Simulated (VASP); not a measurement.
# TiAu (Pm-3m) in VASP: notebook, part 2 of 2

VASP 6.6.1. The steps go on from the part before.

**3. Single point, r2SCAN**

This run uses another cell than the first one, of 16.39 Å³/atom.

Contents of POSCAR:

```
TiAu
1.0
    3.2001114600      0.0000000000      0.0000000000
    0.0000000000      3.2001114600      0.0000000000
    0.0000000000      0.0000000000      3.2001114600
Ti Au
1 1
Direct
    0.5000000000      0.5000000000      0.5000000000
    0.0000000000      0.0000000000      0.0000000000
```

Contents of INCAR.step1:

```
SYSTEM = TiAu
ALGO = Normal
EDIFF = 1E-5
ENCUT = 550
GGA = PE
GGA_COMPAT = .False.
ISMEAR = -1
LASPH = .True.
LCHARG = .False.
LREAL = .False.
LWAVE = .True.
NBANDS = 18
NELM = 120
PREC = Accurate
SIGMA = 0.1
```

Contents of INCAR.step2:

```
SYSTEM = TiAu
ALGO = Normal
EDIFF = 1E-6
ENCUT = 550
GGA_COMPAT = .False.
ISIF = 2
ISMEAR = -1
ISTART = 1
LASPH = .True.
LCHARG = .True.
LELF = .True.
LMIXTAU = .True.
LREAL = .False.
LVHAR = .True.
LWAVE = .False.
METAGGA = R2SCAN
NBANDS = 18
NELM = 120
PREC = Accurate
SIGMA = 0.1
```

Contents of KPOINTS:

```
k-points
0
Gamma
  10 10 10
  0 0 0
```

Potentials or basis: VASP PAW PBE potentials, release 64 (Ti_sv, Au).

Launch:

```console
> cat potpaw_PBE.64/Ti_sv/POTCAR potpaw_PBE.64/Au/POTCAR > POTCAR
> cp INCAR.step1 INCAR
> mpirun -np 1 vasp_std > vasp.out
> cp INCAR.step2 INCAR
> mpirun -np 1 vasp_std > vasp.out
```

OUTCAR:

```text
SYSTEM = TiAu
   EDIFF = 1E-6
   ENCUT = 550
   ISIF = 2
   ISMEAR = -1
   ISTART = 1
   LASPH = .True.
   LREAL = .False.
   METAGGA = R2SCAN
   NELM = 120
   PREC = Accurate

 ion  position               nearest neighbor table
   1  0.500  0.500  0.500-   2 2.77   2 2.77   2 2.77   2 2.77   2 2.77   2 2.77   2 2.77   2 2.77

   2  0.000  0.000  0.000-   1 2.77   1 2.77   1 2.77   1 2.77   1 2.77   1 2.77   1 2.77   1 2.77

  LATTYP: Found a simple cubic cell.
 ALAT       =     3.2001114600

  Lattice vectors:

[... 691 lines left out ...]

  FORCE on cell =-STRESS in cart. coord.  units (eV):
  Direction    XX          YY          ZZ          XY          YZ          ZX
  --------------------------------------------------------------------------------------
  -------------------------------------------------------------------------------------
  Total        1.4973831      1.4973831      1.4973831     -0.0000000      0.0000000     -0.0000000
  in kB       73.2062581     73.2062581     73.2062581     -0.0000000      0.0000000     -0.0000000
  external PRESSURE =      73.2062581 kB  Pullay stress =       0.0000000 kB

 VOLUME and BASIS-vectors are now :
 -----------------------------------------------------------------------------
  energy-cutoff  :      550.00
  volume of cell :       32.77
      direct lattice vectors                 reciprocal lattice vectors
     3.200111460  0.000000000  0.000000000     0.312489116  0.000000000  0.000000000
     0.000000000  3.200111460  0.000000000     0.000000000  0.312489116  0.000000000
     0.000000000  0.000000000  3.200111460     0.000000000  0.000000000  0.312489116

 POSITION                                       TOTAL-FORCE (eV/Angst)
 -----------------------------------------------------------------------------------
      1.60006      1.60006      1.60006         0.000000      0.000000      0.000000
      0.00000      0.00000      0.00000         0.000000      0.000000      0.000000
 -----------------------------------------------------------------------------------
    total drift:                                0.000000      0.000000     -0.000000

  FREE ENERGIE OF THE ION-ELECTRON SYSTEM (eV)
  ---------------------------------------------------
  free  energy   TOTEN  =       -64.2211470362 eV

  energy  without entropy=      -64.1214096217  energy(sigma->0) =      -64.17127833
```

OUTCAR.step1:

```text
SYSTEM = TiAu
   EDIFF = 1E-5
   ENCUT = 550
   GGA = PE
   ISMEAR = -1
   LASPH = .True.
   LREAL = .False.
[... 724 lines left out ...]
      1.60006      1.60006      1.60006         0.000000      0.000000      0.000000
      0.00000      0.00000      0.00000         0.000000      0.000000      0.000000
 -----------------------------------------------------------------------------------
    total drift:                                0.000000      0.000000     -0.000000

  FREE ENERGIE OF THE ION-ELECTRON SYSTEM (eV)
  ---------------------------------------------------
  free  energy   TOTEN  =       -11.6836754984 eV

  energy  without entropy=      -11.5777610207  energy(sigma->0) =      -11.63071826
```

OSZICAR.step1:

```text
N       E                     dE             d eps       ncg     rms          rms(c)
DAV:   1     0.214484992190E+03    0.21448E+03   -0.12159E+04  2016   0.150E+03
DAV:   2     0.241935606394E+01   -0.21207E+03   -0.20603E+03  2082   0.391E+02
DAV:   3    -0.127212784883E+02   -0.15141E+02   -0.14919E+02  3036   0.948E+01
DAV:   4    -0.134030348624E+02   -0.68176E+00   -0.67649E+00  2548   0.160E+01
DAV:   5    -0.134177571302E+02   -0.14722E-01   -0.14714E-01  2402   0.241E+00    0.118E+01
DAV:   6    -0.118309536477E+02    0.15868E+01   -0.53535E+00  2170   0.236E+01    0.407E+00
DAV:   7    -0.117352789745E+02    0.95675E-01   -0.99394E-01  2188   0.919E+00    0.356E+00
DAV:   8    -0.116869576662E+02    0.48321E-01   -0.20829E-01  2294   0.432E+00    0.165E+00
DAV:   9    -0.116839557419E+02    0.30019E-02   -0.26474E-02  2384   0.190E+00    0.142E-01
DAV:  10    -0.116836478264E+02    0.30792E-03   -0.24624E-03  2316   0.479E-01    0.603E-02
DAV:  11    -0.116836894268E+02   -0.41600E-04   -0.24575E-04  2392   0.135E-01    0.325E-02
DAV:  12    -0.116836743641E+02    0.15063E-04   -0.39008E-05  2190   0.718E-02    0.115E-02
DAV:  13    -0.116836754984E+02   -0.11343E-05   -0.51249E-06  1170   0.213E-02
   1 F= -.11683675E+02 E0= -.11630718E+02  d E =-.105914E+00
```

Wall time 2.6 min (1 thread of Intel Xeon 8259CL, shared host); peak memory 0.17 GiB.

What came out:

```yaml
Free_energy: -64.2211 eV
Pressure: 7.3 GPa
Band_gap_on_the_k_mesh: zero (an odd number of electrons rules out a gap without spin polarisation)
```

Caveat: the cell stands under pressure; the PAW data sets were made with another functional, which shifts forces and pressure a little; spin-orbit coupling is left out, which moves the levels of the heavy elements.

**4. Single point, r2SCAN**

This run uses another cell than the first one, of 16.73 Å³/atom.

Contents of POSCAR:

```
TiAu
1.0
    3.2221818900      0.0000000000      0.0000000000
    0.0000000000      3.2221818900      0.0000000000
    0.0000000000      0.0000000000      3.2221818900
Ti Au
1 1
Direct
    0.5000000000      0.5000000000      0.5000000000
    0.0000000000      0.0000000000      0.0000000000
```

Contents of INCAR.step1:

```
SYSTEM = TiAu
PREC     = Accurate       ! precision mode
ENCUT    = 550            ! plane-wave cutoff, eV
ISMEAR   = -1             ! smearing method
SIGMA    = 0.1            ! smearing width, eV
LREAL    = .FALSE.        ! projectors in reciprocal space
LASPH    = .TRUE.         ! aspherical terms in the spheres
NELM     = 120            ! most SCF steps
NBANDS   = 18             ! bands
GGA      = PE             ! functional
ALGO     = Normal         ! electronic algorithm
EDIFF    = 1E-5           ! SCF threshold, eV
LWAVE    = .TRUE.         ! write WAVECAR
LCHARG   = .FALSE.        ! write CHGCAR
GGA_COMPAT= .FALSE.
```

Contents of INCAR.step2:

```
SYSTEM = TiAu
PREC     = Accurate       ! precision mode
ENCUT    = 550            ! plane-wave cutoff, eV
EDIFF    = 1E-6           ! SCF threshold, eV
ISMEAR   = -1             ! smearing method
SIGMA    = 0.1            ! smearing width, eV
LREAL    = .FALSE.        ! projectors in reciprocal space
LASPH    = .TRUE.         ! aspherical terms in the spheres
NELM     = 120            ! most SCF steps
ALGO     = Normal         ! electronic algorithm
ISIF     = 2              ! what is computed and relaxed
LWAVE    = .FALSE.        ! write WAVECAR
LCHARG   = .FALSE.        ! write CHGCAR
METAGGA  = R2SCAN         ! meta-GGA
LMIXTAU  = .TRUE.       
NBANDS   = 18             ! bands
ISTART   = 1            
GGA_COMPAT= .FALSE.
```

Contents of KPOINTS:

```
Automatic mesh
0
G
  10 10 10
  0 0 0
```

Launch:

```console
> cat potpaw_PBE.64/Ti_sv/POTCAR potpaw_PBE.64/Au/POTCAR > POTCAR
> cp INCAR.step1 INCAR
> mpirun -np 1 vasp_std > vasp.out
> cp INCAR.step2 INCAR
> mpirun -np 1 vasp_std > vasp.out
```

Wall time 4.7 min (1 thread of Intel Xeon 8259CL, shared host); peak memory 0.19 GiB.

Results (log left out):

| Item | Value |
| --- | --- |
| Free energy | -64.2445 eV |
| Pressure | 3.6 GPa |
| Band gap on the k mesh | zero (an odd number of electrons rules out a gap without spin polarisation) |

Levels at points of the mesh, in eV from the Fermi level:
| k point | band 9 | band 10 | band 11 | band 12 | band 13 | band 14 | band 15 | band 16 |
| --- | --- | --- | --- | --- | --- | --- | --- | --- |
| (0.00, 0.00, 0.00) | -4.72 | -4.72 | 0.33 | 0.33 | 2.13 | 2.13 | 2.13 | 7.11 |
| (0.50, 0.00, 0.00) | -4.42 | -4.17 | -2.62 | -0.83 | 0.30 | 0.30 | 1.58 | 2.83 |
| (0.50, 0.50, 0.00) | -3.64 | -2.22 | -0.48 | -0.48 | 0.80 | 2.11 | 2.11 | 2.34 |
| (0.50, 0.50, 0.50) | -3.59 | -2.08 | -2.08 | -2.08 | 2.40 | 2.40 | 2.55 | 7.89 |

Caveat: the cell stands under pressure; the PAW data sets were made with another functional, which shifts forces and pressure a little; spin-orbit coupling is left out, which moves the levels of the heavy elements.

**5. Summary**

| cell | gap on the mesh (eV) | pressure (GPa) |
| --- | --- | --- |
| a = 3.178 Å, 2 atoms | none | 11.5 |
| a = 3.200 Å, 2 atoms | none | 7.3 |
| a = 3.222 Å, 2 atoms | none | 3.6 |

Alike in all rows: task single point; level r2SCAN; potentials or basis VASP PAW PBE potentials, release 64 (Ti_sv, Au); no spin polarisation; k mesh 10 × 10 × 10; cutoff (eV) 550; smearing fermi-dirac 0.1 eV.

Caveats: the cell stands under pressure; the PAW data sets were made with another functional, which shifts forces and pressure a little; spin-orbit coupling is left out, which moves the levels of the heavy elements.

Total energies depend on the potentials used, so only differences within one code and one set of settings carry meaning.
